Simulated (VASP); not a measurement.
# VN2 (I4/mcm) in VASP: single point with PBEsol+U

Aim: the single point of VN2 with PBEsol+U.

Program: VASP 6.6.1. These are calculated values, not measurements. Logs are shortened: lines on timing, memory, paths and dates and some standing lists are left out, and cuts for length are marked.

### 1 The cell of the first run

The structure is tetragonal, space group I4/mcm (No. 140). The conventional cell has a = 4.301 Å, b = 4.301 Å, c = 4.983 Å, α = 90.00°, β = 90.00°, γ = 90.00°. V (site symmetry 422) has 8 N at 2.13 Å and 2 V at 2.49 Å within 2.8 Å. Within 1.9 Å of N (site symmetry m2m) lie 1 N at 1.40 Å.

### 2 Single point, PBEsol+U, collinear spin, antiferromagnetic start

INCAR reads:

```
ALGO     = Normal         # electronic algorithm
EDIFF    = 1E-6           # SCF threshold, eV
ENCUT    = 520            # plane-wave cutoff, eV
GGA      = PS             # functional
ISIF     = 2              # what is computed and relaxed
ISMEAR   = -1             # smearing method
ISPIN    = 2              # spin polarisation
LASPH    = True           # aspherical terms in the spheres
LCHARG   = True           # write CHGCAR
LDAU     = True           # DFT+U
LDAUJ    = 0 0          
LDAUL    = 2 -1           # shell
LDAUPRINT= 1            
LDAUTYPE = 2            
LDAUU    = 1.92 0         # U, eV
LELF     = True           # ELF
LMAXMIX  = 4              # l up to which the mixer works
LORBIT   = 11             # projections on sites
LREAL    = False          # projectors in reciprocal space
LVHAR    = True         
LWAVE    = False          # write WAVECAR
MAGMOM   = 0.77 -0.77 0 0 0 0 # initial moments
NBANDS   = 36             # bands
NELECT   = 46.2         
NELM     = 150            # most SCF steps
PREC     = Accurate       # precision mode
SIGMA    = 0.02           # smearing width, eV
```

KPOINTS reads:

```
k-points
0
Gamma
  10 10 10
```

POSCAR reads:

```
VN2
1.0
   -2.1507500000      2.1507500000      2.4913500000
    2.1507500000     -2.1507500000      2.4913500000
    2.1507500000      2.1507500000     -2.4913500000
V N
2 4
Direct
    0.2500000000      0.2500000000      0.0000000000
    0.7500000000      0.7500000000      0.0000000000
    0.1151000000      0.6151000000      0.7302000000
    0.6151000000      0.8849000000      0.5000000000
    0.8849000000      0.3849000000      0.2698000000
    0.3849000000      0.1151000000      0.5000000000
```

Potentials or basis: VASP PAW PBE potentials, release 64 (V_sv, N).

Started as:

```
> cat potpaw_PBE.64/V_sv/POTCAR potpaw_PBE.64/N/POTCAR > POTCAR
> mpirun -np 1 vasp_std > vasp.out
```

OUTCAR:

```text
EDIFF = 1E-6
   ENCUT = 520
   GGA = PS
   ISIF = 2
   ISMEAR = -1
   ISPIN = 2
   LASPH = True
   LORBIT = 11
   LREAL = False
   NELECT = 46.2
   NELM = 150
   PREC = Accurate

 ion  position               nearest neighbor table
   1  0.250  0.250  0.000-   5 2.13   3 2.13   4 2.13   6 2.13   6 2.13   3 2.13   4 2.13   5 2.13
                             2 2.49   2 2.49
   2  0.750  0.750  0.000-   5 2.13   3 2.13   4 2.13   6 2.13   4 2.13   6 2.13   3 2.13   5 2.13
                             1 2.49   1 2.49
   3  0.115  0.615  0.730-   5 1.40   1 2.13   1 2.13   2 2.13   2 2.13
   4  0.615  0.885  0.500-   6 1.40   2 2.13   1 2.13   2 2.13   1 2.13
   5  0.885  0.385  0.270-   3 1.40   2 2.13   1 2.13   2 2.13   1 2.13
   6  0.385  0.115  0.500-   4 1.40   1 2.13   2 2.13   1 2.13   2 2.13

  LATTYP: Found a body centered tetragonal cell.
 ALAT       =     4.3015000000
 C/A-ratio  =     1.1583633616

  Lattice vectors:

 A1 = (  -2.1507500000,   2.1507500000,   2.4913500000)
 A2 = (   2.1507500000,  -2.1507500000,   2.4913500000)
 A3 = (   2.1507500000,   2.1507500000,  -2.4913500000)

Analysis of symmetry for initial positions (statically):
=====================================================================
 Subroutine PRICEL returns:
 Original cell was already a primitive cell.

 Routine SETGRP: Setting up the symmetry group for a
 body centered tetragonal supercell.

 Subroutine GETGRP returns: Found 16 space group operations
 (whereof  8 operations were pure point group operations)
 out of a pool of 16 trial point group operations.

The static configuration has the point symmetry C_4h.
 The point group associated with its full space group is D_4h.

Analysis of symmetry for dynamics (positions and initial velocities):
=====================================================================
 Subroutine PRICEL returns:
 Original cell was already a primitive cell.

 Routine SETGRP: Setting up the symmetry group for a
 body centered tetragonal supercell.

 Subroutine GETGRP returns: Found 16 space group operations
 (whereof  8 operations were pure point group operations)
 out of a pool of 16 trial point group operations.

The dynamic configuration has the point symmetry C_4h.
 The point group associated with its full space group is D_4h.

Analysis of structural, dynamic, and magnetic symmetry:
=====================================================================
 Subroutine PRICEL returns:
 Original cell was already a primitive cell.

 Routine SETGRP: Setting up the symmetry group for a
 body centered tetragonal supercell.

 Subroutine GETGRP returns: Found 16 space group operations
 (whereof  8 operations were pure point group operations)
 out of a pool of 16 trial point group operations.

The overall configuration has the point symmetry C_4h.
 The point group associated with its full space group is D_4h.

 Subroutine INISYM returns: Found 16 space group operations
 (whereof  8 operations are pure point group operations),
 and found     1 'primitive' translations

----------------------------------------------------------------------------------------

                                     Primitive cell

  volume of cell :      46.0972

  direct lattice vectors                    reciprocal lattice vectors
    -2.150750000  2.150750000  2.491350000     0.000000000  0.232477043  0.200694403
[... 162 lines left out ...]
  o =  0.2449  v =  0.0000  0.0000  0.0000  0.0000  0.0000  0.0000 -0.8591 -0.0000  0.5117  0.0000      0.0000  0.0000  0.0000  0.0000  0.0000  0.0000  0.0000  0.0000  0.0000  0.0000
  o =  0.2482  v =  0.0000  0.0000  0.0000  0.0000  0.0000  0.0000  0.0000 -1.0000  0.0000 -0.0000      0.0000  0.0000  0.0000  0.0000  0.0000  0.0000  0.0000  0.0000  0.0000  0.0000
  o =  0.2595  v =  1.0000  0.0000  0.0000  0.0000  0.0000  0.0000  0.0000  0.0000  0.0000  0.0000      0.0000  0.0000  0.0000  0.0000  0.0000  0.0000  0.0000  0.0000  0.0000  0.0000
  o =  0.2684  v =  0.0000  0.0000  0.0000  0.0000  0.0000  0.0000  0.0000 -0.0000 -0.0000  1.0000      0.0000  0.0000  0.0000  0.0000  0.0000  0.0000  0.0000  0.0000  0.0000  0.0000
  o =  0.2799  v =  0.0000 -0.9506 -0.0000  0.3105 -0.0000  0.0000  0.0000  0.0000  0.0000  0.0000      0.0000  0.0000  0.0000  0.0000  0.0000  0.0000  0.0000  0.0000  0.0000  0.0000
  o =  0.2799  v =  0.0000 -0.3105 -0.0000 -0.9506 -0.0000  0.0000  0.0000  0.0000  0.0000  0.0000      0.0000  0.0000  0.0000  0.0000  0.0000  0.0000  0.0000  0.0000  0.0000  0.0000
  o =  0.4037  v =  0.0000  0.0000  0.0000  0.0000 -1.0000  0.0000  0.0000  0.0000  0.0000  0.0000      0.0000  0.0000  0.0000  0.0000  0.0000  0.0000  0.0000  0.0000  0.0000  0.0000
  o =  0.7321  v =  0.0000 -0.0000  1.0000  0.0000 -0.0000  0.0000  0.0000  0.0000  0.0000  0.0000      0.0000  0.0000  0.0000  0.0000  0.0000  0.0000  0.0000  0.0000  0.0000  0.0000

atom =   2  type =  1  l = 2

 onsite density matrix

spin component  1

  0.1911 -0.0000 -0.0000 -0.0000  0.0000
 -0.0000  0.2449  0.0000 -0.0000  0.0000
 -0.0000  0.0000  0.2482 -0.0000 -0.0000
 -0.0000 -0.0000 -0.0000  0.2449  0.0000
  0.0000  0.0000 -0.0000  0.0000  0.2684

spin component  2

  0.2595 -0.0000 -0.0000 -0.0000 -0.0000
 -0.0000  0.2799  0.0000  0.0000  0.0000
 -0.0000  0.0000  0.7321  0.0000 -0.0000
 -0.0000  0.0000  0.0000  0.2799 -0.0000
 -0.0000  0.0000 -0.0000 -0.0000  0.4037

 occupancies and eigenvectors

  o =  0.1911  v =  1.0000  0.0000  0.0000  0.0000  0.0000  0.0000  0.0000  0.0000  0.0000  0.0000      0.0000  0.0000  0.0000  0.0000  0.0000  0.0000  0.0000  0.0000  0.0000  0.0000
  o =  0.2449  v =  0.0000 -0.0842  0.0000 -0.9965 -0.0000  0.0000  0.0000  0.0000  0.0000  0.0000      0.0000  0.0000  0.0000  0.0000  0.0000  0.0000  0.0000  0.0000  0.0000  0.0000
  o =  0.2449  v =  0.0000 -0.9965  0.0000  0.0842  0.0000  0.0000  0.0000  0.0000  0.0000  0.0000      0.0000  0.0000  0.0000  0.0000  0.0000  0.0000  0.0000  0.0000  0.0000  0.0000
  o =  0.2482  v =  0.0000 -0.0000 -1.0000 -0.0000 -0.0000  0.0000  0.0000  0.0000  0.0000  0.0000      0.0000  0.0000  0.0000  0.0000  0.0000  0.0000  0.0000  0.0000  0.0000  0.0000
  o =  0.2595  v =  0.0000  0.0000  0.0000  0.0000  0.0000  1.0000  0.0000  0.0000  0.0000  0.0000      0.0000  0.0000  0.0000  0.0000  0.0000  0.0000  0.0000  0.0000  0.0000  0.0000
  o =  0.2684  v =  0.0000 -0.0000 -0.0000  0.0000 -1.0000  0.0000  0.0000  0.0000  0.0000  0.0000      0.0000  0.0000  0.0000  0.0000  0.0000  0.0000  0.0000  0.0000  0.0000  0.0000
  o =  0.2799  v =  0.0000  0.0000  0.0000  0.0000  0.0000  0.0000  0.1324 -0.0000 -0.9912  0.0000      0.0000  0.0000  0.0000  0.0000  0.0000  0.0000  0.0000  0.0000  0.0000  0.0000
  o =  0.2799  v =  0.0000  0.0000  0.0000  0.0000  0.0000  0.0000 -0.9912 -0.0000 -0.1324 -0.0000      0.0000  0.0000  0.0000  0.0000  0.0000  0.0000  0.0000  0.0000  0.0000  0.0000
  o =  0.4037  v =  0.0000  0.0000  0.0000  0.0000  0.0000  0.0000  0.0000 -0.0000 -0.0000 -1.0000      0.0000  0.0000  0.0000  0.0000  0.0000  0.0000  0.0000  0.0000  0.0000  0.0000
  o =  0.7321  v =  0.0000  0.0000  0.0000  0.0000  0.0000  0.0000 -0.0000  1.0000 -0.0000 -0.0000      0.0000  0.0000  0.0000  0.0000  0.0000  0.0000  0.0000  0.0000  0.0000  0.0000

 number of electron      46.2000009 magnetization       0.0000000

 Free energy of the ion-electron system (eV)
  ---------------------------------------------------
  ext. energy  EPLUGINS =         0.00000000
  ---------------------------------------------------
  free energy    TOTEN  =       -50.74509040 eV

  energy without entropy =      -50.74372150  energy(sigma->0) =      -50.74440595

 E-fermi :  11.6002     XC(G=0): -13.9056

 val. band max:       11.5813223895   @ k =  -0.4000   0.4000   0.0000
 cond. band min:      11.6084963458   @ k =  -0.3000  -0.3000   0.2000
 fundamental gap:      0.0271739563
 Fermi energy:        11.6001573968

 spin component 1

 k-point     1 :       0.0000    0.0000    0.0000
  band No.  band energies     occupation
      1     -54.3428      1.00000
      2     -53.5571      1.00000
      3     -28.3796      1.00000
      4     -28.3548      1.00000
      5     -28.3548      1.00000
      6     -27.6976      1.00000
[... 1817 lines left out ...]
     34      20.1760      0.00000
     35      22.1197      0.00000

 [... further k-points ...]

 [bands above 35 left out]

------------------------ aborting loop because EDIFF is reached ----------------------------------------

  FORCE on cell =-STRESS in cart. coord.  units (eV):
  Direction    XX          YY          ZZ          XY          YZ          ZX
  --------------------------------------------------------------------------------------
  -------------------------------------------------------------------------------------
  Total        1.9364187      1.9364187      2.1736059      0.0000000      0.0000000      0.0000000
  in kB       67.3031300     67.3031300     75.5469250      0.0000000      0.0000000      0.0000000
  external PRESSURE =      70.0510616 kB  Pullay stress =       0.0000000 kB

 VOLUME and BASIS-vectors are now :
 -----------------------------------------------------------------------------
  energy-cutoff  :      520.00
  volume of cell :       46.10
      direct lattice vectors                 reciprocal lattice vectors
    -2.150750000  2.150750000  2.491350000     0.000000000  0.232477043  0.200694403
     2.150750000 -2.150750000  2.491350000     0.232477043  0.000000000  0.200694403
     2.150750000  2.150750000 -2.491350000     0.232477043  0.232477043  0.000000000

 POSITION                                       TOTAL-FORCE (eV/Angst)
 -----------------------------------------------------------------------------------
      0.00000      0.00000      1.24568         0.000000      0.000000     -0.000000
      0.00000      0.00000      3.73703         0.000000      0.000000     -0.000000
      2.64585      0.49510      0.00000        -0.217329     -0.217329     -0.000000
      1.65565      0.49510      2.49135         0.217329     -0.217329      0.000000
     -0.49510      1.65565      2.49135         0.217329      0.217329      0.000000
      0.49510      1.65565      0.00000        -0.217329      0.217329     -0.000000
 -----------------------------------------------------------------------------------
    total drift:                                0.000000      0.000000     -0.000000

  FREE ENERGIE OF THE ION-ELECTRON SYSTEM (eV)
  ---------------------------------------------------
  free  energy   TOTEN  =       -50.7450903984 eV

  energy  without entropy=      -50.7437215048  energy(sigma->0) =      -50.74440595

 total charge

# of ion       s       p       d       tot
------------------------------------------
    1        2.259   6.299   3.115  11.673
    2        2.259   6.299   3.115  11.673
    3        1.243   2.510   0.000   3.753
    4        1.243   2.510   0.000   3.753
    5        1.243   2.510   0.000   3.753
    6        1.243   2.510   0.000   3.753
--------------------------------------------------
tot          9.491  22.637   6.230  38.357

 magnetization (x)

# of ion       s       p       d       tot
------------------------------------------
    1        0.007   0.006   0.755   0.769
    2       -0.007  -0.006  -0.755  -0.769
    3        0.000   0.000   0.000   0.000
    4        0.000   0.000   0.000   0.000
    5        0.000   0.000   0.000   0.000
    6        0.000   0.000   0.000   0.000
--------------------------------------------------
tot          0.000   0.000   0.000   0.000
```

It took 3.3 min on 1 thread of Intel Xeon Platinum 8559C (Emerald Rapids), shared host; peak memory 0.36 GiB.

What came out:

| Quantity | Value |
| --- | --- |
| Free energy | -50.7451 eV |
| Largest force | 0.307 eV/Å |
| Net moment | 0.00 μB per cell |
| Site moments | V +0.77, -0.77; N +0.00 μB |
| Valence electrons inside the program's atomic spheres | V 11.67; N 3.75 |

Forces on the atoms (eV/Å):
```
V    0.000  0.000  0.000
V    0.000  0.000  0.000
N   -0.217 -0.217  0.000
N    0.217 -0.217  0.000
N    0.217  0.217  0.000
N   -0.217  0.217  0.000
```

Eigenvalues of the final occupation matrices:
```tsv
site	spin	trace	eigenvalues
site 1 d	1	1.96	0.26 0.28 0.28 0.40 0.73
site 1 d	2	1.20	0.19 0.24 0.24 0.25 0.27
site 2 d	1	1.20	0.19 0.24 0.24 0.25 0.27
site 2 d	2	1.96	0.26 0.28 0.28 0.40 0.73
```

Caveat: the cell carries a net charge on a neutralising background, which shifts energy and pressure; the cell is charged against a uniform background, so pressure and absolute levels hang on convention; the PAW data sets were made with another functional, which shifts forces and pressure a little. The state reached can hang on the start; a lower one may exist.
